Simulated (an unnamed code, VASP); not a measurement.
## ZnS: VASP beside the unnamed code

Wanted: the spread between two codes on one cell, functional and k mesh. The structure shown is the end of the unnamed-code relaxation below.

Calculated with the unnamed code; plane waves, with VASP 6.6.1 beside it; PBE.

## (1) The structure

It takes space group I-4m2 (No. 119, tetragonal). The conventional cell has a = 3.863 Å, b = 3.863 Å, c = 5.389 Å, α = 90.00°, β = 90.00°, γ = 90.00°. Nearest to S lie 4 Zn at 2.36 Å. Nearest to Zn lie 4 S at 2.36 Å. Farther neighbours and most contacts between anions are not listed.

## (2) the unnamed code: relaxation, PBE

The unnamed code runs on its PAW soft_1 files.

This run makes the geometry at which the two programs are then compared.

Input file input.yaml:

```yaml
crystal:
  lattice:
    - [0.0, 2.7218308553, 2.6946125468]
    - [2.7218308553, 0.0, 2.6946125468]
    - [2.7218308553, 2.7218308553, 0.0]
  atoms:
    - { symbol: S, position: [0.0, 0.0, 0.0] }
    - { symbol: Zn, position: [0.75, 0.75, 0.75] }
  conventional_axes: [[-1, 1, 1], [1, -1, 1], [1, 1, -1]]
kpoints:
  mp_grid: { grid: [12, 12, 12] }
hamiltonian:
  xc: pbe
  pseudopotentials: { kind: paw, paw: { folder: soft_1 } }
scf:
  occupations: { method: fixed }
output:
  forces: true
  stress: true
  eigenvalues: true
relax:
  adjacent_minimum: "off"
  f_tol: 0.001
  max_steps: 60
  cell: { stress_tol: 0.01, fix: [c, angles] }
```

Command:

```sh
$ dft run input.yaml --threads 4 --pin off --max-ram 10240MiB --backend cpu --events-out ev --progress --plain --runs-dir out
```

Numbers of over 12 decimals in the logs are rounded to 6 here.

Log:

```text
Engine: dft, x86_64-unknown-linux-gnu
Pseudopotentials: kind: paw
Pseudopotential: S, paw, valence charge 6, recommended cutoff 420 eV (normal), soft_1/S.paw
Pseudopotential: Zn, paw, valence charge 12, recommended cutoff 420 eV (normal), soft_1/Zn.paw
Functional definition: PBE
  parameter kappa = 0.804
  parameter beta = 0.066725
  exchange = pbe_x(kappa = kappa, mu = beta*pi^2/3)
  correlation = pbe_c(beta = beta)
Crystal: 2 atoms, lattice volume = 39.925 Å³
Basis set: ecut = 420 eV, 749 PW (Γ), exchange–correlation on 54×54×54 points (8 copies of the dense FFT grid, shifted against one another)
Bands: 13, of which v1, the nominal top of the filled ones, is band 9 counted from 1 (8 counted from 0)
Symmetry: 8 space group operations
Space group: I-4m2 (ITA 119), of the structure as read, at distance tolerance 3.4e-5 Å
k-points: 163 of 1728 (time reversal used)
Non-local potential: S, projectors of the file, l = 0: 2, l = 1: 2, l = 2: 1
Non-local potential: Zn, projectors of the file, l = 0: 2, l = 1: 2, l = 2: 3, l = 3: 1
PAW form: soft (Blöchl's): semilocal exchange-correlation on the pseudo side does not see the compensation charge
PAW one-centre angular grid: S, 110 points (default); XC on 64 Gauss nodes
PAW one-centre angular grid: Zn, 590 points (default); XC on 64 Gauss nodes
Initial density: superposition of atomic densities (chi_scale 0.1, normalization cell, long waves kept (reshape's long-wave potential 0.00 eV rms))
Initial wavefunctions: pseudopotential atomic-orbital guess
Functional: x = pbe(κ = 0.804, μ = 0.219515), c = pbe(β = 0.066725)
SCF iter   1: F=—  HF=-4222.828588 eV  |F-HF|=—  |Δ(HF+E_count)|=         —  Δρ=4.13e-2  dr2=4.12e-1  ethr=3.10e-3  ⟨swp⟩=5.2  Hψ=12680  notcnv=0  defer=310
preconditioner: auto → none  [insulator: Δε(μ)=2.232 eV  Ē_g=12.498 eV  n_scr=14 (ndim 8)  ℏωp=24.9 eV  f_vac=0.000  ε∞_Penn≈5.0]
SCF iter   2: F=—  HF=-4222.746226 eV  |F-HF|=—  |Δ(HF+E_count)|=   8.24e-2  Δρ=1.43e-2  dr2=4.58e-2  ethr=2.29e-3  ⟨swp⟩=2.0  Hψ=5062  notcnv=0  defer=314
SCF iter   3: F=—  HF=-4222.738306 eV  |F-HF|=—  |Δ(HF+E_count)|=   7.92e-3  Δρ=1.04e-2  dr2=2.11e-2  ethr=2.55e-4  ⟨swp⟩=2.0  Hψ=3754  notcnv=0  defer=321
SCF iter   4: F=—  HF=-4222.734947 eV  |F-HF|=—  |Δ(HF+E_count)|=   3.36e-3  Δρ=2.43e-3  dr2=1.72e-3  ethr=1.17e-4  ⟨swp⟩=2.0  Hψ=5055  notcnv=0  defer=324
SCF iter   5: F=—  HF=-4222.734881 eV  |F-HF|=—  |Δ(HF+E_count)|=   6.58e-5  Δρ=6.27e-4  dr2=8.91e-5  ethr=9.53e-6  ⟨swp⟩=2.2  Hψ=3576  notcnv=0  defer=324
SCF iter   6: F=—  HF=-4222.734920 eV  |F-HF|=—  |Δ(HF+E_count)|=   3.84e-5  Δρ=9.39e-5  dr2=1.62e-6  ethr=4.95e-7  ⟨swp⟩=2.7  Hψ=3726  notcnv=0  defer=182
SCF iter   7: F=-4222.734920 eV  HF=-4222.734920 eV  |F-HF|=2.84e-8  |Δ(HF+E_count)|=   3.25e-7  Δρ=1.10e-5  dr2=3.32e-8  ethr=5.56e-10  ⟨swp⟩=7.1  Hψ=15987  notcnv=0
SCF 1 converged in 7 iterations: F = -4222.734920 eV  dr2 = 3.32e-8
  greatest PAW one-centre occupation: 0.983 electrons in one spin orbital (limit 2), on the Zn atom at site 1 (counted from 0), in its partial waves of l = 2
relax step   1: F+E_penalty+E_count = -4222.73492007 eV  Δ(F+E_penalty+E_count) = +0.000e0 eV  max|allowed force component| = 1.388e-16 eV/Å  Δτ_max = 0.0000 Å  P = +0.712 GPa  Ω = 39.925 Å³  fix = [c, alpha, beta, gamma]  reactions: c +0.980 GPa  (7 SCF iters, dr2 threshold 1.00e-7 eV, accepted)
[...]
relax step   2: F+E_penalty+E_count = -4222.73526951 eV  Δ(F+E_penalty+E_count) = -3.494e-4 eV  max|allowed force component| = 1.388e-16 eV/Å  Δτ_max = 0.0000 Å  P = +0.412 GPa  Ω = 40.091 Å³  energy of the carried Pulay correction = -7.957e-5 eV  fix = [c, alpha, beta, gamma]  reactions: c +0.735 GPa  (4 SCF iters, dr2 threshold 2.00e-7 eV, accepted)
[...]
relax step   3: F+E_penalty+E_count = -4222.73530991 eV  Δ(F+E_penalty+E_count) = -4.040e-5 eV  max|allowed force component| = 8.327e-17 eV/Å  Δτ_max = 0.0000 Å  P = +0.186 GPa  Ω = 40.219 Å³  energy of the carried Pulay correction = -1.402e-4 eV  fix = [c, alpha, beta, gamma]  reactions: c +0.551 GPa  (4 SCF iters, dr2 threshold 1.57e-7 eV, accepted)
[...]
relax step   4: F+E_penalty+E_count = -4222.73544570 eV  Δ(F+E_penalty+E_count) = -1.358e-4 eV  max|allowed force component| = 6.939e-17 eV/Å  Δτ_max = 0.0000 Å  P = +0.186 GPa  Ω = 40.219 Å³  fix = [c, alpha, beta, gamma]  reactions: c +0.552 GPa  stress off target by 3.81e-3 GPa on what of the cell is left free  SCF on the basis re-selected at this cell (its energy is not comparable with the rows above)  (8 SCF iters)
basis re-selected at this cell: Δ(F+E_penalty+E_count) = -1.358e-4 eV, ΔP = +0.000 GPa vs the last step (what re-selecting the basis moved, of the pressure what is left beyond the Pulay correction that the steps carried, after the strain that the cell walked since its last selection, with what the two solves' SCF thresholds leave and, on support functions, any second-order correction that the steps lacked; it is no m [...]
SCF converged after 8 iterations
Free energy (F): -4222.735446 eV
Harris-Foulkes:  -4222.735446 eV  (|F-HF|=9.09e-13)
Internal energy: -4222.735446 eV  (E = F + TS)
E sigma→0 (E₀):  -4222.735446 eV
Fermi energy:    5.554656 eV
--- Per-component energies (eV) ---
  E_band       = 1.484194
  E_kinetic    = 252.678389
  E_local      = -2279.842309  (includes V_loc(G=0)·N_el)
  E_nonlocal   = 854.856705
  E_hartree    = 868.648059
  E_xc         = -167.134923
  E_vxc        = -133.435809  (∫ρ·V_xc dr)
  E_paw        = -2506.533056  (= ΣΔE_a)
  E_vpaw       = -430.068642  (= ΣTr[D̂ρ^β])
  E_aug_tail   = -0.000250  (compensation charges beyond the density's cutoff)
  E_ewald      = -1245.408059
  E_smearing   = -0.000000  (= −TS)
  E_closure    = 0.000000  (closes the sum)
  Σ components = -4222.735446   (vs F -4222.735446, Δ=0.00e0)
--- Forces (eV/Å), atoms counted from 1 ---
  atom   1  S     -0.00000000     0.00000000     0.00000000
  atom   2  Zn     0.00000000    -0.00000000     0.00000000
  max |Σ_I F_I| component: 1.11e-16 eV/Å
--- Stress (GPa, compression-positive) ---
        0.003810       0.000000      -0.000000
        0.000000       0.003810       0.000000
        0.000000       0.000000       0.551736
  P = ⅓ Tr σ = 0.1865 GPa (1.865 kbar)
--- Band table (eV; the first three rows and the last of 163) ---
  k-point 0: bands = [... 5 lower, -0.2616, 5.5083, 5.5083, 5.5547, 7.5459, 11.9073, 11.9073, 11.9076]
  k-point 1: bands = [... 5 lower, -0.2627, 4.9395, 5.4403, 5.4752, 8.0146, 11.8266, 12.0234, 12.0286]
  k-point 2: bands = [... 5 lower, -0.2641, 3.8627, 5.2647, 5.3075, 8.6622, 11.8619, 12.2869, 12.3109]
  k-point 162: bands = [... 5 lower, -0.0395, 1.0928, 3.3252, 3.3252, 8.9273, 9.5028, 16.4385, 17.3158]
--- Relaxed structure (3 steps of the walk, 3 accepted, 1 SCFs on fresh bases) ---
  F+E_penalty+E_count = -4222.73544570 eV   max|allowed force component| = 6.939e-17 eV/Å   (the final SCF, on the basis selected at the relaxed cell)
  cell:  # Å, volume = 40.2188 Å³
    - [0, 2.731815, 2.6946125468]
    - [2.731815, 0, 2.6946125468]
    - [2.731815, 2.731815, 0]
  atoms:
    - { symbol: S, position: [0, 0, 0] }
    - { symbol: Zn, position: [0.750000, 0.750000, 0.750000] }
```

It took 13 s on 4 threads of Intel Xeon Platinum 8259CL at 2.50GHz (Skylake/Cascade Lake), shared host; peak memory 0.47 GiB.

Reading the cycles: dr2 is the Hartree energy of the density residual (eV), the measure of convergence; HF is the Harris–Foulkes estimate of the energy, which meets the free energy F at convergence.

## (3) VASP: single point, PBE, pair 1

The same cell, functional and mesh now go to VASP, with its own data sets.

Lines of VASP's logs that name or quote its potential files are left out.

Input file INCAR:

```
SYSTEM = ZnS
PREC = Accurate
ENCUT = 500
EDIFF = 1E-06
NELM = 120
ISMEAR = 0
SIGMA = 0.01
LREAL = .FALSE.
ALGO = Normal
GGA = PE
NBANDS = 15
LORBIT = 11
LWAVE = .FALSE.
LCHARG = .FALSE.
ISIF = 2
LASPH = .TRUE.
GGA_COMPAT = .FALSE.
EFERMI = MIDGAP
KPAR = 2
```

Input file POSCAR:

```
ZnS
1.0
    0.0000000000      2.7318147933      2.6946125468
    2.7318147933      0.0000000000      2.6946125468
    2.7318147933      2.7318147933      0.0000000000
S Zn
1 1
Direct
    0.0000000000      0.0000000000      0.0000000000
    0.7500000000      0.7500000000      0.7500000000
```

Input file KPOINTS:

```
Automatic mesh
0
Gamma
12 12 12
0 0 0
```

Potentials, in the order of the species: S and Zn (PBE family, release 64).

Command:

```sh
$ mpirun -np 2 vasp_std
```

Log:

```text
[banner, memory and clock lines left out]
running    2 mpi-ranks, on    1 nodes
 distrk:  each k-point on    1 cores,    2 groups
 distr:  one band on    1 cores,    1 groups

 POSCAR found type information on POSCAR S Zn
 POSCAR found :  2 types and       2 ions
 LDA part: xc-table for (Slater+PW92), standard interpolation
 POSCAR, INCAR and KPOINTS ok, starting setup
 FFT: planning ... GRIDC
 FFT: planning ... GRID_SOFT
 FFT: planning ... GRID
 WAVECAR not read
 entering main loop
       N       E                     dE             d eps       ncg     rms          rms(c)
DAV:   1     0.802745657658E+02    0.80275E+02   -0.84070E+03  4890   0.136E+03
DAV:   2    -0.199386591299E+01   -0.82268E+02   -0.77597E+02  5485   0.259E+02
DAV:   3    -0.722473920098E+01   -0.52309E+01   -0.52033E+01  6059   0.625E+01
DAV:   4    -0.727805000415E+01   -0.53311E-01   -0.53291E-01  5926   0.667E+00
DAV:   5    -0.727867332287E+01   -0.62332E-03   -0.62330E-03  6339   0.687E-01    0.662E+00
DAV:   6    -0.687055893914E+01    0.40811E+00   -0.78868E-01  7485   0.316E+01    0.518E+00
DAV:   7    -0.685177901547E+01    0.18780E-01   -0.26099E-01  5639   0.474E+00    0.267E+00
DAV:   8    -0.685113459412E+01    0.64442E-03   -0.51972E-03  6047   0.793E-01    0.717E-01
DAV:   9    -0.685141669011E+01   -0.28210E-03   -0.12036E-03  5891   0.290E-01    0.979E-02
DAV:  10    -0.685158478308E+01   -0.16809E-03   -0.19311E-04  5605   0.143E-01    0.494E-02
DAV:  11    -0.685158229388E+01    0.24892E-05   -0.32701E-05  6206   0.915E-02    0.606E-03
DAV:  12    -0.685158319751E+01   -0.90362E-06   -0.36814E-06  5581   0.227E-02
   1 F= -.68515832E+01 E0= -.68515832E+01  d E =0.000000E+00
```

From OUTCAR (step 3):

```text
ion  position               nearest neighbor table
   1  0.000  0.000  0.000-   2 2.36   2 2.36   2 2.36   2 2.36
   2  0.750  0.750  0.750-   1 2.36   1 2.36   1 2.36   1 2.36

  LATTYP: Found a body centered tetragonal cell.
 ALAT       =     3.8633695306
 C/A-ratio  =     1.3949545988

 Subroutine GETGRP returns: Found  8 space group operations
 (whereof  8 operations were pure point group operations)

The static configuration has the point symmetry D_2d.

 Found    163 irreducible k-points:

   k-points           NKPTS =    163   k-points in BZ     NKDIM =    163   number of bands    NBANDS=     15

   dimension x,y,z NGX =    28 NGY =   28 NGZ =   28
   dimension x,y,z NGXF=    56 NGYF=   56 NGZF=   56

   ENCUT  =  500.0 eV  36.75 Ry    6.06 a.u.   7.00  7.00  7.04*2*pi/ulx,y,z

   NELECT =      18.0000    total number of electrons

 k-points in reciprocal lattice and weights: Automatic mesh
   0.00000000  0.00000000  0.00000000       0.001
   0.08333333 -0.00000000  0.00000000       0.005
   0.16666667 -0.00000000  0.00000000       0.005
   0.25000000  0.00000000  0.00000000       0.005
   0.33333333  0.00000000  0.00000000       0.005
   0.41666667  0.00000000  0.00000000       0.005
   0.50000000  0.00000000  0.00000000       0.002
   0.08333333  0.08333333  0.00000000       0.001
   0.16666667  0.08333333  0.00000000       0.005
[...]
-0.33333333  0.16666667  0.50000000       0.002
  -0.25000000  0.25000000  0.50000000       0.001

 average (electrostatic) potential at core
       1 -88.7115       2 -36.3899

 E-fermi :   2.9595

 k-point     1 :       0.0000    0.0000    0.0000
  band No.  band energies     occupation
    ...
      5      -3.8614      2.00000
      6      -3.8579      2.00000
      7       1.9142      2.00000
      8       1.9142      2.00000
      9       1.9600      2.00000
     10       3.9590      0.00000
     11       8.3397      0.00000
     12       8.3397      0.00000
     13       8.3398      0.00000
     14      13.5580      0.00000
    ...

 k-point     2 :       0.0833   -0.0000    0.0000
  band No.  band energies     occupation
    ...
      5      -3.8621      2.00000
      6      -3.8590      2.00000
      7       1.3447      2.00000
      8       1.8462      2.00000
      9       1.8808      2.00000
     10       4.4282      0.00000
     11       8.2587      0.00000
     12       8.4565      0.00000
     13       8.4616      0.00000
     14      13.2394      0.00000
    ...

 k-point     3 :       0.1667   -0.0000    0.0000
  band No.  band energies     occupation
    ...
      5      -3.8623      2.00000
      6      -3.8604      2.00000
      7       0.2671      2.00000
      8       1.6707      2.00000
      9       1.7133      2.00000
     10       5.0764      0.00000
     11       8.2940      0.00000
     12       8.7214      0.00000
     13       8.7455      0.00000
     14      12.8241      0.00000
    ...

  Total        0.0386294      0.0386294      0.1746811      0.0000000      0.0000000     -0.0000000
  in kB        1.5388612      1.5388612      6.9586928      0.0000000      0.0000000     -0.0000000
  external PRESSURE =       3.3454717 kB  Pullay stress =       0.0000000 kB

  energy-cutoff  :      500.00
  volume of cell :       40.22
      direct lattice vectors                 reciprocal lattice vectors
     0.000000000  2.731814793  2.694612547    -0.183028513  0.183028513  0.185555434
     2.731814793  0.000000000  2.694612547     0.183028513 -0.183028513  0.185555434
     2.731814793  2.731814793  0.000000000     0.183028513  0.183028513 -0.185555434

 POSITION                                       TOTAL-FORCE (eV/Angst)
 -----------------------------------------------------------------------------------
      0.00000      0.00000      0.00000        -0.000000     -0.000000     -0.000000
      4.09772      4.09772      4.04192         0.000000      0.000000      0.000000
 -----------------------------------------------------------------------------------
    total drift:                                0.000001      0.000001     -0.000000

  FREE ENERGIE OF THE ION-ELECTRON SYSTEM (eV)
  ---------------------------------------------------
  free  energy   TOTEN  =        -6.8515831975 eV

  energy  without entropy=       -6.8515831975  energy(sigma->0) =       -6.85158320

 total charge
# of ion       s       p       d       tot
------------------------------------------
    1        1.316   2.427   0.000   3.743
    2        0.515   0.460   9.798  10.772
--------------------------------------------------
tot          1.830   2.887   9.798  14.515

[... 3 further parts left out ...]
```

The run ends at a pressure of 0.33 GPa.

## (4) Side by side

Known differences besides the potentials themselves: fixed occupations in the unnamed code, narrow Gaussian smearing in VASP; the cutoff is 420 eV in the unnamed code and 500 eV in VASP; the unnamed code's pressure holds a Pulay correction, VASP's none. Total energies have different zeros and are not compared.

Compared:

| quantity | unnamed code | VASP | difference |
| --- | --- | --- | --- |
| pressure (GPa) | 0.19 | 0.33 | -0.15 |
| gap on the k mesh (eV) | 1.991 | 1.999 | -0.008 |

A gap on the mesh is an upper bound, since the band edges may lie between its points.

## (5) the unnamed code: relaxation, PBE

This run makes the geometry at which the two programs are then compared. The cell compared in this pair holds 40.11 Å³, against 40.22 Å³ for the pair before.

The structure compared here is the end of the unnamed-code relaxation.

Changes to input.yaml since step 2:

```diff
@@ -2,5 +2,5 @@
   lattice:
-    - [0.0, 2.7218308553, 2.6946125468]
-    - [2.7218308553, 0.0, 2.6946125468]
-    - [2.7218308553, 2.7218308553, 0.0]
+    - [0.0, 2.7318147933, 2.6673942382]
+    - [2.7318147933, 0.0, 2.6673942382]
+    - [2.7318147933, 2.7318147933, 0.0]
   atoms:
```

Command:

```sh
$ dft run input.yaml --threads 4 --pin off --max-ram 10240MiB --backend cpu --events-out ev --progress --plain --runs-dir out
```

Log:

```text
[...]
Crystal: 2 atoms, lattice volume = 39.813 Å³
Basis set: ecut = 420 eV, 765 PW (Γ), exchange–correlation on 54×54×54 points (8 copies of the dense FFT grid, shifted against one another)
Bands: 13, of which v1, the nominal top of the filled ones, is band 9 counted from 1 (8 counted from 0)
Symmetry: 8 space group operations
[...]
k-points: 163 of 1728 (time reversal used)
[...]
k-point 162: bands = [... 5 lower, 0.0026, 1.1717, 3.3036, 3.3036, 8.9126, 9.4484, 16.5905, 17.3488]
--- Relaxed structure (3 steps of the walk, 3 accepted, 1 SCFs on fresh bases) ---
[...]
cell:  # Å, volume = 40.1115 Å³
    - [0, 2.742054, 2.6673942382]
    - [2.742054, 0, 2.6673942382]
    - [2.742054, 2.742054, 0]
  atoms:
    - { symbol: S, position: [0, 0, 0] }
    - { symbol: Zn, position: [0.750000, 0.750000, 0.750000] }
[key lines of the parts left out:]
SCF converged after 8 iterations
Free energy (F): -4222.733377 eV
Fermi energy:    5.617505 eV
P = ⅓ Tr σ = 0.3617 GPa (3.617 kbar)
```

Elapsed: 13 s, on 4 threads of Intel Xeon Platinum 8259CL at 2.50GHz (Skylake/Cascade Lake), shared host; peak memory 0.47 GiB.

## (6) VASP: single point, PBE, pair 2

The same cell, functional and mesh now go to VASP, with its own data sets.

INCAR is that of step 3.

Input file POSCAR:

```
ZnS
1.0
    0.0000000000      2.7420535377      2.6673942382
    2.7420535377      0.0000000000      2.6673942382
    2.7420535377      2.7420535377      0.0000000000
S Zn
1 1
Direct
    0.0000000000      0.0000000000      0.0000000000
    0.7500000000      0.7500000000      0.7500000000
```

KPOINTS is that of step 3.

Command:

```sh
$ mpirun -np 2 vasp_std
```

Log:

```text
[... set-up lines as in an earlier step ...]
 entering main loop
       N       E                     dE             d eps       ncg     rms          rms(c)
DAV:   1     0.819199133547E+02    0.81920E+02   -0.84595E+03  4890   0.137E+03
DAV:   2    -0.191720833980E+01   -0.83837E+02   -0.78494E+02  5548   0.263E+02
DAV:   3    -0.722186372723E+01   -0.53047E+01   -0.52792E+01  6108   0.632E+01
DAV:   4    -0.727626557660E+01   -0.54402E-01   -0.54386E-01  5940   0.673E+00
[...]
DAV:  10    -0.684943286498E+01   -0.16685E-03   -0.19149E-04  5724   0.143E-01    0.509E-02
DAV:  11    -0.684943046235E+01    0.24026E-05   -0.32807E-05  6185   0.916E-02    0.593E-03
DAV:  12    -0.684943132844E+01   -0.86609E-06   -0.37057E-06  5742   0.228E-02
   1 F= -.68494313E+01 E0= -.68494313E+01  d E =0.000000E+00
```

(Part 1 of 2 ends here.)

[Lines on the potential files, build, host, timing and source positions are cut from VASP's logs without a mark.]

[Logs are printed without paths, hosts, clocks, repeated set-up lines and the standing remarks that a program may print on its own settings, such as how far it seeks lower states.]

[Hosts, paths, dates, database ids (printed as entryN), source tags and the programs' standing remarks are cut or masked in the printed files.]

[VASP runs that did not converge can be left out without a line of their own.]
